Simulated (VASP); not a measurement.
Input of a VASP 6.6.1 run:

The input INCAR:

```
PREC     = Accurate       # precision mode
ENCUT    = 450            # plane-wave cutoff, eV
EDIFF    = 1E-5           # SCF threshold, eV
ISMEAR   = 0              # smearing method
SIGMA    = 0.03           # smearing width, eV
LREAL    = Auto         
LASPH    = True           # aspherical terms in the spheres
NELM     = 120            # most SCF steps
ALGO     = Normal         # electronic algorithm
ISIF     = 2              # what is computed and relaxed
LWAVE    = False          # write WAVECAR
LCHARG   = False          # write CHGCAR
LMAXMIX  = 4              # l up to which the mixer works
LDAU     = True           # DFT+U
LDAUTYPE = 2            
LDAUL    = 2 -1 -1        # shell
LDAUU    = 3 0 0          # U, eV
LDAUJ    = 0 0 0        
LDAUPRINT= 1            
GGA      = PS             # functional
LORBIT   = 11             # projections on sites
```

The input KPOINTS:

```
regular mesh
0
Gamma
  3 3 2
```

Contents of POSCAR:

```
Al15VN16
1.0
    6.2200008610      0.0000000000      0.0000000000
   -3.1100004305      5.3866787572      0.0000000000
    0.0000000000      0.0000000000      9.9600000000
V Al N
1 15 16
Direct
    0.3333333333      0.1666666667      0.0000000000
    0.3333333333      0.1666666667      0.5000000000
    0.3333333333      0.6666666667      0.0000000000
    0.3333333333      0.6666666667      0.5000000000
    0.8333333333      0.1666666667      0.0000000000
    0.8333333333      0.1666666667      0.5000000000
    0.8333333333      0.6666666667      0.0000000000
    0.8333333333      0.6666666667      0.5000000000
    0.1666666667      0.3333333333      0.2500000000
    0.1666666667      0.3333333333      0.7500000000
    0.1666666667      0.8333333333      0.2500000000
    0.1666666667      0.8333333333      0.7500000000
    0.6666666667      0.3333333333      0.2500000000
    0.6666666667      0.3333333333      0.7500000000
    0.6666666667      0.8333333333      0.2500000000
    0.6666666667      0.8333333333      0.7500000000
    0.3333333333      0.1666666667      0.1910000000
    0.3333333333      0.1666666667      0.6910000000
    0.3333333333      0.6666666667      0.1910000000
    0.3333333333      0.6666666667      0.6910000000
    0.8333333333      0.1666666667      0.1910000000
    0.8333333333      0.1666666667      0.6910000000
    0.8333333333      0.6666666667      0.1910000000
    0.8333333333      0.6666666667      0.6910000000
    0.1666666667      0.3333333333      0.4410000000
    0.1666666667      0.3333333333      0.9410000000
    0.1666666667      0.8333333333      0.4410000000
    0.1666666667      0.8333333333      0.9410000000
    0.6666666667      0.3333333333      0.4410000000
    0.6666666667      0.3333333333      0.9410000000
    0.6666666667      0.8333333333      0.4410000000
    0.6666666667      0.8333333333      0.9410000000
```

Potentials or basis: VASP PAW PBE potentials, release 64 (V_sv, Al, N).

Command:

```console
$ cat potpaw_PBE.64/V_sv/POTCAR potpaw_PBE.64/Al/POTCAR potpaw_PBE.64/N/POTCAR > POTCAR
$ mpirun -np 1 vasp_std > vasp.out
```

Task: What does it give for the band gap on the k mesh?

Result: None (metal or under the smearing width).

Task: What does it give for the largest force?

Result: 1.569 eV/Å.

Forces in eV/Å, atoms in the order of the input:
```
V    0.000  0.000 -0.683
Al   0.000  0.000 -0.135
Al  -0.057 -0.033  0.270
Al   0.006  0.003 -0.063
Al   0.000  0.065  0.270
Al   0.000 -0.006 -0.063
Al   0.057 -0.033  0.270
Al  -0.006  0.003 -0.063
Al  -0.023  0.013 -0.004
Al  -0.040  0.023 -0.117
Al   0.000 -0.026 -0.004
Al   0.000 -0.047 -0.117
Al   0.023  0.013 -0.004
Al   0.040  0.023 -0.117
Al   0.000  0.000  0.051
Al   0.000  0.000 -0.052
N    0.000  0.000  1.569
N    0.000  0.000  0.128
N    0.009  0.005 -0.036
N    0.033  0.019  0.071
N    0.000 -0.011 -0.036
N    0.000 -0.038  0.071
N   -0.009  0.005 -0.036
N   -0.033  0.019  0.071
N   -0.021  0.012  0.073
N   -1.062  0.613 -0.483
N    0.000 -0.024  0.073
N    0.000 -1.227 -0.483
N    0.021  0.012  0.073
N    1.062  0.613 -0.483
N    0.000  0.000  0.053
N    0.000  0.000 -0.060
```

Caveat: the k mesh is coarse (spacing up to 0.39 Å⁻¹), so the values aren't converged; the PAW data sets were made with another functional, which shifts forces and pressure a little; the run has no spin polarisation; U without spin polarisation on a metal has little footing.

Timing: the PBEsol+U single point behind this (32 atoms in its input) took 8.3 min of wall time on one MPI rank of Intel Xeon Platinum 8559C (Emerald Rapids). The host was shared with other jobs, which can slow a run.
